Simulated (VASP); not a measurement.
# LuInCo4 (F-43m) in VASP: a series of runs

LuInCo4 is run at these levels: PBEsol; tasks: single point.

Everything below comes from runs of VASP 6.6.1. Logs are shortened: lines on timing, memory, paths and dates and some standing lists are left out, and cuts for length are marked.

## 1. The cell of the first run

The structure is cubic, space group F-43m (No. 216). The conventional cell has a = 6.967 Å, b = 6.967 Å, c = 6.967 Å, α = 90.00°, β = 90.00°, γ = 90.00°. Lu (site symmetry -43m) has 12 Co at 2.89 Å and 4 In at 3.02 Å within 3.8 Å. Within 3.8 Å of In (site symmetry -43m) lie 12 Co at 2.89 Å and 4 Lu at 3.02 Å. Co (site symmetry 3m) has 6 Co at 2.46 to 2.47 Å and 3 In at 2.89 Å and 3 Lu at 2.89 Å within 3.2 Å.

## 2. Single point, PBEsol, collinear spin, ferromagnetic start

INCAR reads:

```
SYSTEM = LuInCo4
PREC     = Accurate       ! precision mode
ENCUT    = 520            ! plane-wave cutoff, eV
EDIFF    = 1E-6           ! SCF threshold, eV
ISMEAR   = -1             ! smearing method
SIGMA    = 0.05           ! smearing width, eV
LREAL    = .False.        ! projectors in reciprocal space
LASPH    = .True.         ! aspherical terms in the spheres
NELM     = 150            ! most SCF steps
ALGO     = Fast           ! electronic algorithm
ISIF     = 2              ! what is computed and relaxed
LWAVE    = .False.        ! write WAVECAR
LCHARG   = .False.        ! write CHGCAR
ISPIN    = 2              ! spin polarisation
MAGMOM   = 0 0 2 2 2 2    ! initial moments
LORBIT   = 11             ! projections on sites
LMAXMIX  = 4              ! l up to which the mixer works
GGA      = PS             ! functional
NBANDS   = 50             ! bands
```

KPOINTS reads:

```
Automatic mesh
0
Gamma
  7 7 7
  0 0 0
```

POSCAR reads:

```
LuInCo4
1.0
    0.0000000000      3.4833094116      3.4833094116
    3.4833094116      0.0000000000      3.4833094116
    3.4833094116      3.4833094116      0.0000000000
Lu In Co
1 1 4
Direct
    0.2500000000      0.2500000000      0.2500000000
    0.0000000000      0.0000000000      0.0000000000
    0.6252380000      0.6252380000      0.6252380000
    0.6252380000      0.6252380000      0.1242860000
    0.6252380000      0.1242860000      0.6252380000
    0.1242860000      0.6252380000      0.6252380000
```

Potentials or basis: VASP PAW PBE potentials, release 64 (Lu, In_d, Co).

The run is started by

```bash
$ cat potpaw_PBE.64/Lu/POTCAR potpaw_PBE.64/In_d/POTCAR potpaw_PBE.64/Co/POTCAR > POTCAR
$ mpirun -np 1 vasp_std > vasp.out
```

OUTCAR:

```text
SYSTEM = LuInCo4
   PREC = Accurate
   ENCUT = 520
   EDIFF = 1E-6
   ISMEAR = -1
   LREAL = .False.
   LASPH = .True.
   NELM = 150
   ISIF = 2
   ISPIN = 2
   LORBIT = 11
   GGA = PS

 ion  position               nearest neighbor table
   1  0.250  0.250  0.250-   5 2.89   6 2.89   4 2.89   6 2.89   4 2.89   5 2.89   3 2.89   3 2.89
                             3 2.89   4 2.89   5 2.89   6 2.89   2 3.02   2 3.02   2 3.02   2 3.02
   2  0.000  0.000  0.000-   4 2.89   5 2.89   6 2.89   3 2.89   3 2.89   3 2.89   5 2.89   5 2.89
                             6 2.89   4 2.89   4 2.89   6 2.89   1 3.02   1 3.02   1 3.02   1 3.02
   3  0.625  0.625  0.625-   4 2.46   5 2.46   6 2.46   4 2.47   5 2.47   6 2.47   2 2.89   2 2.89
                             2 2.89   1 2.89   1 2.89   1 2.89
   4  0.625  0.625  0.124-   3 2.46   5 2.46   6 2.46   3 2.47   5 2.47   6 2.47   2 2.89   2 2.89
                             2 2.89   1 2.89   1 2.89   1 2.89
   5  0.625  0.124  0.625-   3 2.46   4 2.46   6 2.46   4 2.47   3 2.47   6 2.47   2 2.89   2 2.89
                             2 2.89   1 2.89   1 2.89   1 2.89
   6  0.124  0.625  0.625-   3 2.46   4 2.46   5 2.46   3 2.47   4 2.47   5 2.47   2 2.89   2 2.89
                             2 2.89   1 2.89   1 2.89   1 2.89

  LATTYP: Found a face centered cubic cell.
 ALAT       =     6.9666188232

  Lattice vectors:

 A1 = (   0.0000000000,   3.4833094116,   3.4833094116)
 A2 = (   3.4833094116,   0.0000000000,   3.4833094116)
 A3 = (   3.4833094116,   3.4833094116,   0.0000000000)

Analysis of symmetry for initial positions (statically):
=====================================================================
 Subroutine PRICEL returns:
 Original cell was already a primitive cell.

 Routine SETGRP: Setting up the symmetry group for a
 face centered cubic supercell.

 Subroutine GETGRP returns: Found 24 space group operations
 (whereof 24 operations were pure point group operations)
 out of a pool of 48 trial point group operations.

The static configuration has the point symmetry T_d .

Analysis of symmetry for dynamics (positions and initial velocities):
=====================================================================
 Subroutine PRICEL returns:
 Original cell was already a primitive cell.

 Routine SETGRP: Setting up the symmetry group for a
 face centered cubic supercell.

 Subroutine GETGRP returns: Found 24 space group operations
 (whereof 24 operations were pure point group operations)
 out of a pool of 48 trial point group operations.

The dynamic configuration has the point symmetry T_d .

Analysis of structural, dynamic, and magnetic symmetry:
=====================================================================
 Subroutine PRICEL returns:
 Original cell was already a primitive cell.

 Routine SETGRP: Setting up the symmetry group for a
 face centered cubic supercell.

 Subroutine GETGRP returns: Found 24 space group operations
 (whereof 24 operations were pure point group operations)
 out of a pool of 48 trial point group operations.

The overall configuration has the point symmetry T_d .

 Subroutine INISYM returns: Found 24 space group operations
 (whereof 24 operations are pure point group operations),
 and found     1 'primitive' translations

----------------------------------------------------------------------------------------

                                     Primitive cell

  volume of cell :      84.5291

  direct lattice vectors                    reciprocal lattice vectors
     0.000000000  3.483309412  3.483309412    -0.143541656  0.143541656  0.143541656
     3.483309412  0.000000000  3.483309412     0.143541656 -0.143541656  0.143541656
     3.483309412  3.483309412  0.000000000     0.143541656  0.143541656 -0.143541656

  length of vectors
     4.926143412  4.926143412  4.926143412     0.248621441  0.248621441  0.248621441

  position of ions in fractional coordinates (direct lattice)
     0.250000000  0.250000000  0.250000000
     0.000000000  0.000000000  0.000000000
     0.625238000  0.625238000  0.625238000
     0.625238000  0.625238000  0.124286000
     0.625238000  0.124286000  0.625238000
     0.124286000  0.625238000  0.625238000

  ion indices of the primitive-cell ions
   primitive index   ion index
                 1           1
                 2           2
                 3           3
                 4           4
                 5           5
                 6           6

----------------------------------------------------------------------------------------

 KPOINTS: Automatic mesh

Automatic generation of k-mesh.
 Grid dimensions read from file:
 generate k-points for:    7    7    7

 Generating k-lattice:

  Cartesian coordinates                     Fractional coordinates (reciprocal lattice)
    -0.020505951  0.020505951  0.020505951     0.142857143  0.000000000  0.000000000
     0.020505951 -0.020505951  0.020505951     0.000000000  0.142857143  0.000000000
     0.020505951  0.020505951 -0.020505951     0.000000000  0.000000000  0.142857143

  Length of vectors
     0.035517349  0.035517349  0.035517349

  Shift w.r.t. Gamma in fractional coordinates (k-lattice)
     0.000000000  0.000000000  0.000000000

 Subroutine IBZKPT returns following result:
 ===========================================

 Found     20 irreducible k-points:

 Following reciprocal coordinates:
            Coordinates               Weight
  0.000000  0.000000  0.000000      1.000000
  0.142857  0.000000  0.000000      8.000000
  0.285714  0.000000  0.000000      8.000000
  0.428571  0.000000  0.000000      8.000000
  0.142857  0.142857  0.000000      6.000000
  0.285714  0.142857  0.000000     24.000000
[... 12 lines left out ...]
 -0.428571  0.428571  0.142857     24.000000
 -0.285714  0.428571  0.142857     24.000000
   k-points           NKPTS =     20   k-points in BZ     NKDIM =     20   number of bands    NBANDS=     50
   number of dos      NEDOS =    301   number of ions     NIONS =      6
   total plane-waves  NPLWV =  64000
   dimension x,y,z NGX =    40 NGY =   40 NGZ =   40
   dimension x,y,z NGXF=    80 NGYF=   80 NGZF=   80
   ions per type =               1   1   4
   NGX,Y,Z   is equivalent  to a cutoff of  13.50, 13.50, 13.50 a.u.
   NGXF,Y,Z  is equivalent  to a cutoff of  27.00, 27.00, 27.00 a.u.
 SYSTEM =  LuInCo4
   PREC   = accura    normal or accurate (medium, high low for compatibility)
   ISTART =      0    job   : 0-new  1-cont  2-samecut
   ICHARG =      2    charge: 1-file 2-atom 10-const
   ISPIN  =      2    spin polarized calculation?
   LNONCOLLINEAR =      F non collinear calculations
   LSORBIT =      F    spin-orbit coupling
   LASPH  =      T    aspherical Exc in radial PAW
   ENCUT  =  520.0 eV  38.22 Ry    6.18 a.u.   9.16  9.16  9.16*2*pi/ulx,y,z
   NELM   =    150;   NELMIN=  2; NELMDL= -5     # of ELM steps
   EDIFF  = 0.1E-05   stopping-criterion for ELM
   LREAL  =      F    real-space projection
   EDIFFG = 0.1E-04   stopping-criterion for IOM
   NSW    =      0    number of steps for IOM
   IBRION =     -1    ionic relax: 0-MD 1-quasi-New 2-CG
   NFREE  =      0    steps in history (QN), initial steepest desc. (CG)
   ISIF   =      2    stress and relaxation
   ISYM   =      2    0-nonsym 1-usesym 2-fastsym
   POTIM  = 0.5000    time-step for ionic-motion
   TEBEG  =    0.0;   TEEND  =   0.0 temperature during run
   PSTRESS=    0.0 pullay stress
   NELECT =      74.0000    total number of electrons
   NUPDOWN=      -1.0000    fix difference up-down
   EMIN   =  10.00;   EMAX   =-10.00  energy-range for DOS
   EFERMI =   0.00;   METHOD = LEGACY
   ISMEAR =    -1;   SIGMA  =   0.05  broadening in eV -4-tet -1-fermi 0-gaus
   EFERMI_NEDOS =   21; number of points for ismear=-14 and -15
   IALGO  =     68    algorithm
   IMIX   =      4    mixing-type and parameters
     AMIX     =   0.40;   BMIX     =  1.00
     AMIX_MAG =   1.60;   BMIX_MAG =  1.00
  volume/ion in A,a.u.               =      14.09        95.07
  Fermi-wavevector in a.u.,A,eV,Ry     =   1.566090  2.959481 33.370160  2.452638
  Thomas-Fermi vector in A             =   2.668469
   LORBIT       =     11    0 simple, 1 ext, 2 COOP (PROOUT), +10 PAW based schemes
   GGA     = PS    functional components
   LHFCALC =     F    Hartree Fock is set to
   AEXX    =    0.0000 exact exchange contribution
   IVDW    =     0    specifies the selected vdW correction
   LEPSILON=     F    determine dielectric tensor
   LRPA    =     F    only Hartree local field effects (RPA)
 spin polarized calculation
 RMM-DIIS sequential band-by-band and
  energy-cutoff  :      520.00
  volume of cell :       84.53
 maximum number of plane-waves:      2293
 NGX is ok and might be reduce to    40
   NGX = 19   NGY = 19   NGZ = 19

 number of electron      73.9999987 magnetization       4.6273748

 Free energy of the ion-electron system (eV)
  ---------------------------------------------------
  ext. energy  EPLUGINS =         0.00000000
  ---------------------------------------------------
  free energy    TOTEN  =       -39.98406855 eV

  energy without entropy =      -39.91307102  energy(sigma->0) =      -39.94856979

 E-fermi :   8.4322     XC(G=0): -12.8943

 val. band max:        8.4297743154   @ k =  -0.1429   0.1429   0.0000
 cond. band min:       8.4328759811   @ k =  -0.4286   0.1429   0.0000
 fundamental gap:      0.0031016657
 Fermi energy:         8.4322252249

 spin component 1

 k-point     1 :       0.0000    0.0000    0.0000
  band No.  band energies     occupation
      1     -46.8831      1.00000
      2     -17.6318      1.00000
      3     -17.6318      1.00000
      4     -17.6318      1.00000
      5      -5.8818      1.00000
      6      -5.8818      1.00000
[... 41 lines left out ...]
     48      15.6939      0.00000
     49      15.6941      0.00000
[... 986 lines left out ...]
     48      15.6530      0.00000
     49      16.3436      0.00000
 Fermi energy:         8.4322252249

 spin component 2

 k-point     1 :       0.0000    0.0000    0.0000
  band No.  band energies     occupation
      1     -46.9373      1.00000
      2     -17.7174      1.00000
      3     -17.7174      1.00000
      4     -17.7174      1.00000
      5      -5.8921      1.00000
      6      -5.8921      1.00000
[... 41 lines left out ...]
     48      16.0210      0.00000
     49      16.0211      0.00000
[... 986 lines left out ...]
     48      15.7635      0.00000
     49      16.6228      0.00000
 [bands above 49 left out]

------------------------ aborting loop because EDIFF is reached ----------------------------------------

  FORCE on cell =-STRESS in cart. coord.  units (eV):
  Direction    XX          YY          ZZ          XY          YZ          ZX
  --------------------------------------------------------------------------------------
  -------------------------------------------------------------------------------------
  Total       -2.6059713     -2.6059713     -2.6059713      0.0000000      0.0000000     -0.0000000
  in kB      -49.3939835    -49.3939835    -49.3939835      0.0000000      0.0000000     -0.0000000
  external PRESSURE =     -49.3939835 kB  Pullay stress =       0.0000000 kB

 VOLUME and BASIS-vectors are now :
 -----------------------------------------------------------------------------
  energy-cutoff  :      520.00
  volume of cell :       84.53
      direct lattice vectors                 reciprocal lattice vectors
     0.000000000  3.483309412  3.483309412    -0.143541656  0.143541656  0.143541656
     3.483309412  0.000000000  3.483309412     0.143541656 -0.143541656  0.143541656
     3.483309412  3.483309412  0.000000000     0.143541656  0.143541656 -0.143541656

 POSITION                                       TOTAL-FORCE (eV/Angst)
 -----------------------------------------------------------------------------------
      1.74165      1.74165      1.74165         0.000000      0.000000      0.000000
      0.00000      0.00000      0.00000         0.000000      0.000000      0.000000
      4.35579      4.35579      4.35579         0.005723      0.005723      0.005723
      2.61082      2.61082      4.35579        -0.005723     -0.005723      0.005723
      2.61082      4.35579      2.61082        -0.005723      0.005723     -0.005723
      4.35579      2.61082      2.61082         0.005723     -0.005723     -0.005723
 -----------------------------------------------------------------------------------
    total drift:                               -0.000000     -0.000000     -0.000000

  FREE ENERGIE OF THE ION-ELECTRON SYSTEM (eV)
  ---------------------------------------------------
  free  energy   TOTEN  =       -39.9840685488 eV

  energy  without entropy=      -39.9130710232  energy(sigma->0) =      -39.94856979

 total charge

# of ion       s       p       d       f       tot
--------------------------------------------------
    1        2.293   6.114   1.028  13.997  23.433
    2        0.843   0.820   9.892   0.000  11.555
    3        0.487   0.462   7.293   0.000   8.241
    4        0.487   0.462   7.293   0.000   8.241
    5        0.487   0.462   7.293   0.000   8.241
    6        0.487   0.462   7.293   0.000   8.241
--------------------------------------------------
tot          5.083   8.782  40.091  13.997  67.953

 magnetization (x)

# of ion       s       p       d       f       tot
--------------------------------------------------
    1       -0.014  -0.021  -0.142   0.002  -0.175
    2        0.019  -0.051  -0.010   0.000  -0.042
    3       -0.002  -0.018   1.270   0.000   1.250
    4       -0.002  -0.018   1.270   0.000   1.250
    5       -0.002  -0.018   1.270   0.000   1.250
    6       -0.002  -0.018   1.270   0.000   1.250
--------------------------------------------------
tot         -0.004  -0.142   4.930   0.002   4.785
```

Run time: 9.7 min. Hardware: 1 thread of Intel Xeon Platinum 8259CL at 2.50GHz (Skylake/Cascade Lake), shared host; peak memory 0.39 GiB.

Results:

```yaml
Free_energy: -39.9841 eV
Pressure: -4.9 GPa
Largest_force: 0.010 eV/Å
Net_moment: 4.63 μB per cell
Site_moments: Lu -0.17; In -0.04; Co +1.25 μB
Valence_electrons_inside_the_program's_atomic_spheres: Lu 23.43; In 11.55; Co 8.24
```

Forces in eV/Å, atoms in the order of the input:
```
Lu   0.000  0.000  0.000
In   0.000  0.000  0.000
Co   0.006  0.006  0.006
Co  -0.006 -0.006  0.006
Co  -0.006  0.006 -0.006
Co   0.006 -0.006 -0.006
```

Caveat: the cell stands under tension; the PAW data sets were made with another functional, which shifts forces and pressure a little; spin-orbit coupling is left out, which moves the levels of the heavy elements.

(Continued in part 2 of 2.)
